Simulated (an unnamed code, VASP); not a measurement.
# Cross-check of SiC (Moissanite 3C) between VASP and the unnamed code, part 2 of 2

One calculation is typed for both programs; each brings its own data sets. How far apart do they land? The cell is taken from a series of runs on this material, whose earlier steps may have relaxed, scaled, displaced or heated it; both programs get it as it stands.

VASP 6.6.1 and the unnamed code.

So far: Starting point; VASP: zone-centre phonons, LDA.

## Step 3: unnamed code: zone-centre phonons, LDA

Level of this step: the unnamed code beside VASP: Kohn-Sham DFT, plane waves, LDA (unnamed code).

The unnamed code runs on its PAW soft_1 files.

The same cell, functional (in two slightly different forms) and mesh now go to the unnamed code, which takes its cutoff from its data sets.

File input.yaml:

```yaml
crystal:
  lattice:
    - [0.0, 2.2078248118, 2.1330347913]
    - [2.2078248118, 0.0, 2.1330347913]
    - [2.2078248118, 2.2078248118, 0.0]
  atoms:
    - { symbol: C, position: [0.75, 0.75, 0.75] }
    - { symbol: Si, position: [0.0, 0.0, 0.0] }
kpoints:
  mp_grid: { grid: [12, 12, 12] }
hamiltonian:
  xc: lda
  pseudopotentials: { kind: paw, paw: { folder: soft_1 }, xc_functional: pbe }
scf:
  occupations: { method: fixed }
output:
  eigenvalues: true
phonons:
  method: dfpt
  dielectric: true
  rigid_motions: translations
```

Command:

```console
> dft run input.yaml --threads 4 --pin off --max-ram 10240MiB --backend cpu --events-out ev --progress --plain --runs-dir out
```

Numbers of over 12 decimals in the logs are rounded to 6 here.

What it wrote:

```text
Engine: dft, aarch64-unknown-linux-gnu
Pseudopotentials: kind: paw
Pseudopotential: C, paw, valence charge 4, recommended cutoff 420 eV (normal), soft_1/C.paw
Pseudopotential: Si, paw, valence charge 4, recommended cutoff 420 eV (normal), soft_1/Si.paw
Functional definition: SPW92
  exchange = slater_x
  correlation = pw_c
Crystal: 2 atoms, lattice volume = 20.795 Å³
Basis set: ecut = 420 eV, 395 PW (Γ), exchange–correlation on 48×48×48 points (8 copies of the dense FFT grid, shifted against one another)
Bands: 8, of which v1, the nominal top of the filled ones, is band 4 counted from 1 (3 counted from 0)
Symmetry: 8 space group operations
k-points: 868 of 1728 (irreducible under 1 space group operation, time reversal used)
Non-local potential: C, projectors of the file, l = 0: 2, l = 1: 2, l = 2: 1
Non-local potential: Si, projectors of the file, l = 0: 2, l = 1: 2, l = 2: 1
PAW form: soft (Blöchl's): semilocal exchange-correlation on the pseudo side does not see the compensation charge
PAW frozen core: C, regenerated for the run's functional, and the local potential with it (the file was generated under x = pbe(κ = 0.804, μ = 0.219515), c = pbe(β = 0.066725))
PAW frozen core: Si, regenerated for the run's functional, and the local potential with it (the file was generated under x = pbe(κ = 0.804, μ = 0.219515), c = pbe(β = 0.066725))
PAW one-centre angular grid: C, 110 points (default); XC on 64 Gauss nodes
PAW one-centre angular grid: Si, 110 points (default); XC on 64 Gauss nodes
Initial density: superposition of atomic densities (chi_scale 0.1, normalization cell, long waves kept (reshape's long-wave potential 0.00 eV rms))
Initial wavefunctions: pseudopotential atomic-orbital guess
Functional: x = slater, c = lda
SCF iter   1: F=—  HF=-853.703664 eV  |F-HF|=—  |Δ(HF+E_count)|=         —  Δρ=1.36e-1  dr2=4.72e0  ethr=3.10e-3  ⟨swp⟩=4.5  Hψ=48438  notcnv=0  defer=1040
preconditioner: auto → none  [insulator: Δε(μ)=2.998 eV  Ē_g=14.596 eV  n_scr=0 (ndim 8)  ℏωp=23.0 eV  f_vac=0.000  ε∞_Penn≈3.5]
SCF iter   2: F=—  HF=-852.295889 eV  |F-HF|=—  |Δ(HF+E_count)|=    1.41e0  Δρ=5.07e-2  dr2=3.59e-1  ethr=3.10e-3  ⟨swp⟩=3.0  Hψ=22328  notcnv=0  defer=1680
SCF iter   3: F=—  HF=-852.192083 eV  |F-HF|=—  |Δ(HF+E_count)|=   1.04e-1  Δρ=1.88e-2  dr2=3.88e-2  ethr=3.10e-3  ⟨swp⟩=2.3  Hψ=12792  notcnv=0  defer=1660
SCF iter   4: F=—  HF=-852.183404 eV  |F-HF|=—  |Δ(HF+E_count)|=   8.68e-3  Δρ=1.32e-3  dr2=1.84e-4  ethr=4.85e-4  ⟨swp⟩=2.0  Hψ=8683  notcnv=0  defer=1724
SCF iter   5: F=—  HF=-852.183482 eV  |F-HF|=—  |Δ(HF+E_count)|=   7.75e-5  Δρ=1.72e-4  dr2=2.04e-6  ethr=2.30e-6  ⟨swp⟩=2.3  Hψ=10933  notcnv=0  defer=1716
SCF iter   6: F=—  HF=-852.183484 eV  |F-HF|=—  |Δ(HF+E_count)|=   2.02e-6  Δρ=3.94e-5  dr2=1.46e-7  ethr=2.55e-8  ⟨swp⟩=2.2  Hψ=10472  notcnv=0  defer=179
SCF iter   7: F=—  HF=-852.183484 eV  |F-HF|=—  |Δ(HF+E_count)|=   2.81e-7  Δρ=6.47e-6  dr2=3.42e-9  ethr=1.82e-9  ⟨swp⟩=1.2  Hψ=7433  notcnv=0  defer=20
SCF iter   8: F=-852.183484 eV  HF=-852.183484 eV  |F-HF|=1.82e-12  |Δ(HF+E_count)|=  3.92e-10  Δρ=2.89e-7  dr2=7.10e-12  ethr=1.25e-12  ⟨swp⟩=6.7  Hψ=49827  notcnv=0
SCF 1 converged in 8 iterations: F = -852.183484 eV  dr2 = 7.10e-12
  greatest PAW one-centre occupation: 0.639 electrons in one spin orbital (limit 2), on the C atom at site 0 (counted from 0), in its partial waves of l = 0
NSCF: frozen V_eff on 3 k-points
DFPT response loops at Γ: preconditioner auto → none (the input reference at scf.mixing.eps_inf says where Resta's filter doesn't serve); β = 0.50; Broyden in place of MSR1
── the response to a field inside a basis, on 12×12×12 k-points: an SCF that follows is theirs, and a resumed run solves both again ──
Bands: 5, of which v1, the nominal top of the filled ones, is band 4 counted from 1 (3 counted from 0)
k-points: 468 of 1728 (irreducible under 2 space group operations, time reversal used)
Initial density: handed on by an earlier stage of this run
Initial wavefunctions: pseudopotential atomic-orbital guess (no wavefunctions were taken with the density)
Eigensolver: Dense (468 Hₖ)
SCF iter   1: F=—  HF=-852.184533 eV  |F-HF|=—  |Δ(HF+E_count)|=         —  Δρ=2.62e-4  dr2=1.75e-6  ethr=1.00e-1
preconditioner: auto → none  [insulator: Δε(μ)=1.159 eV  Ē_g=10.560 eV  n_scr=0 (ndim 8)  ℏωp=23.0 eV  f_vac=0.000  ε∞_Penn≈5.8]
SCF iter   2: F=—  HF=-852.184534 eV  |F-HF|=—  |Δ(HF+E_count)|=   1.09e-6  Δρ=1.31e-4  dr2=4.47e-7  ethr=2.19e-8
SCF iter   3: F=—  HF=-852.184534 eV  |F-HF|=—  |Δ(HF+E_count)|=   4.49e-7  Δρ=2.79e-5  dr2=1.27e-7  ethr=5.59e-9
SCF iter   4: F=-852.184534 eV  HF=-852.184534 eV  |F-HF|=2.24e-11  |Δ(HF+E_count)|=   3.41e-8  Δρ=1.93e-6  dr2=2.54e-10  ethr=1.59e-9
SCF 1 converged in 4 iterations: F = -852.184534 eV  dr2 = 2.54e-10
DFPT response loops at Γ: mixed as the last ones told, above
SCF converged after 8 iterations
Free energy (F): -852.183484 eV
Harris-Foulkes:  -852.183484 eV  (|F-HF|=1.82e-12)
Internal energy: -852.183484 eV  (E = F + TS)
E sigma→0 (E₀):  -852.183484 eV
Fermi energy:    9.336097 eV
--- Per-component energies (eV) ---
  E_band       = 26.666030
  E_kinetic    = 132.959483
  E_local      = -97.302150  (includes V_loc(G=0)·N_el)
  E_nonlocal   = 47.105400
  E_hartree    = 31.542637
  E_xc         = -104.743298
  E_vxc        = -108.533913  (∫ρ·V_xc dr)
  E_paw        = -577.528148  (= ΣΔE_a)
  E_vpaw       = -10.648107  (= ΣTr[D̂ρ^β])
  E_aug_tail   = 0.000048  (compensation charges beyond the density's cutoff)
  E_ewald      = -284.364618
  E_core_change = 0.147163  (= ΣΔE_core)
  E_smearing   = -0.000000  (= −TS)
  E_closure    = 0.000000  (closes the sum)
  Σ components = -852.183484   (vs F -852.183484, Δ=0.00e0)
--- Band table (eV; the first three rows and the last of 868) ---
  k-point 0: bands = ["-6.0995", "9.1148", "9.1148", "9.3361", "15.3812", "16.2881", "16.3842", "16.3842"]
  k-point 1: bands = ["-5.9637", "8.4578", "9.0079", "9.1890", "15.5976", "16.4033", "16.5474", "16.6049"]
  k-point 2: bands = ["-5.5601", "6.8361", "8.7437", "8.9696", "15.4126", "16.8289", "16.8676", "17.4343"]
  k-point 867: bands = ["-2.4962", "0.6546", "7.9290", "8.3288", "14.4258", "16.0536", "16.6605", "19.0833"]
--- Phonons (Γ-DFPT): 4 representative perturbations + reference, on 868 of 1728 k-points (Σ response iterations 12) ---
  k mesh reduced under 1 symmetry operation, with k and −k counted as one. Each operation leaves every solved perturbation unchanged. A smaller set is not considered because the run solves the response to a homogeneous field
  ASR residual: 1.296e-4 → 0.000e0 eV/Å²; symmetrization residual: 3.669e-7 eV/Å²
  ASR residual per site (eV/Å²): 1.30e-4 5.42e-5
  Γ frequencies (cm⁻¹): 0.00 0.00 0.00 770.35 775.80 775.80
  ε∞ (high-frequency dielectric tensor):
        7.048100    -0.000000     0.000000
       -0.000000     7.048100     0.000000
        0.000000     0.000000     6.911996
  ε⁰ (static dielectric tensor: ions relaxed, cell fixed):
       10.561424    -0.000000    -0.000000
       -0.000000    10.561424     0.000000
       -0.000000     0.000000    10.286743
  ε⁰ − ε∞ (ionic part):
        3.513324     0.000000    -0.000000
        0.000000     3.513324     0.000000
       -0.000000     0.000000     3.374747
  softest optical mode at Γ: 770.35 cm⁻¹; the repairs (sum rule, projections) moved no ω² at Γ by more than (1.73 cm⁻¹)²
  Born effective charges Z* (e; rows j = field, columns β = displacement):
    site 0:
        -2.74189    0.00000    0.00000
         0.00000   -2.74189   -0.00000
         0.00000   -0.00000   -2.66840
    site 1:
         2.74189    0.00000    0.00000
         0.00000    2.74189    0.00000
        -0.00000    0.00000    2.66840
  Z* charge neutrality: 6.714e-4 e pre-enforcement
  solved inside a basis spanned on kpoints, on 12×12×12 k-points, its susceptibility summed on 16×16×16: ε∞ is read to err by 1.9e-2, Z* by 9.4e-3 e (field_mesh: kpoints solves on kpoints); Z* is corrected for what the basis lacks
  optical modes at Γ without the LO–TO term, one row a degenerate level:
      ω (cm⁻¹)  modes    IR ((D/Å)²/amu)
        770.35      1            19.5259
        775.80      2            41.2325
  optical modes at Γ + LO–TO along q̂ = [1.0000, 0.0000, 0.0000]:
      ω (cm⁻¹)  modes    IR ((D/Å)²/amu)
        770.35      1            19.5259
        775.80      1            20.6163
        949.67      1            20.6163
  optical modes at Γ + LO–TO along q̂ = [0.0000, 1.0000, 0.0000]:
      ω (cm⁻¹)  modes    IR ((D/Å)²/amu)
        770.35      1            19.5259
        775.80      1            20.6163
        949.67      1            20.6163
  optical modes at Γ + LO–TO along q̂ = [0.0000, 0.0000, 1.0000]:
      ω (cm⁻¹)  modes    IR ((D/Å)²/amu)
        775.80      2            41.2325
        939.77      1            19.5259
```

Run time: 26 s. Hardware: 4 threads of Arm Neoverse V2, shared host; peak memory 0.91 GiB.

## Step 4: Differences

Known differences besides the potentials themselves: the two LDA forms differ slightly; fixed occupations in the unnamed code, narrow Gaussian smearing in VASP; VASP's response is taken on the typed mesh, the unnamed code refines its own for the field response alone; the cutoff is 420 eV in the unnamed code and 600 eV in VASP; VASP's log shows a relativistic correction to its local exchange, the unnamed code's none. Total energies have different zeros and are not compared.

The two programs side by side:

| quantity | unnamed code | VASP | difference |
| --- | --- | --- | --- |
| ε∞ xx | 7.05 | 7.07 | -0.25 % |
| ε∞ yy | 7.05 | 7.07 | -0.25 % |
| ε∞ zz | 6.91 | 6.93 | -0.29 % |
| Born charge of C1 (mean of the diagonal) (e) | -2.72 | -2.70 | -0.02 |
| Born charge of Si2 (mean of the diagonal) (e) | 2.72 | 2.70 | +0.02 |
| optical mode 1 (cm⁻¹) | 770.4 | 770.5 | -0.02 % |
| optical mode 2 to 3 (cm⁻¹) | 775.8 | 775.9 | -0.02 % |

Modes are paired by rising frequency, not by their patterns, so a pair may set unlike modes beside each other; they are those without the splitting of longitudinal modes.

## Step 5: Results

```json
{"r.m.s. difference of the optical zone-centre modes, each program's sorted by frequency (zone-centre phonons, LDA)": "0.12 cm⁻¹"}
```

What this shows: The r.m.s. difference of the optical zone-centre modes, each program's sorted by frequency is 0.12 cm⁻¹ (zone-centre phonons, LDA). How closely two codes agree says nothing of how well the functional describes the real material.

[Lines on the potential files, build, host, timing and source positions are cut from VASP's logs without a mark.]

[Logs are printed without paths, hosts, clocks, repeated set-up lines and the standing remarks that a program may print on its own settings, such as how far it seeks lower states.]

[Hosts, paths, dates, database ids (printed as entryN), source tags and the programs' standing remarks are cut or masked in the printed files.]

[VASP runs that did not converge can be left out without a line of their own.]
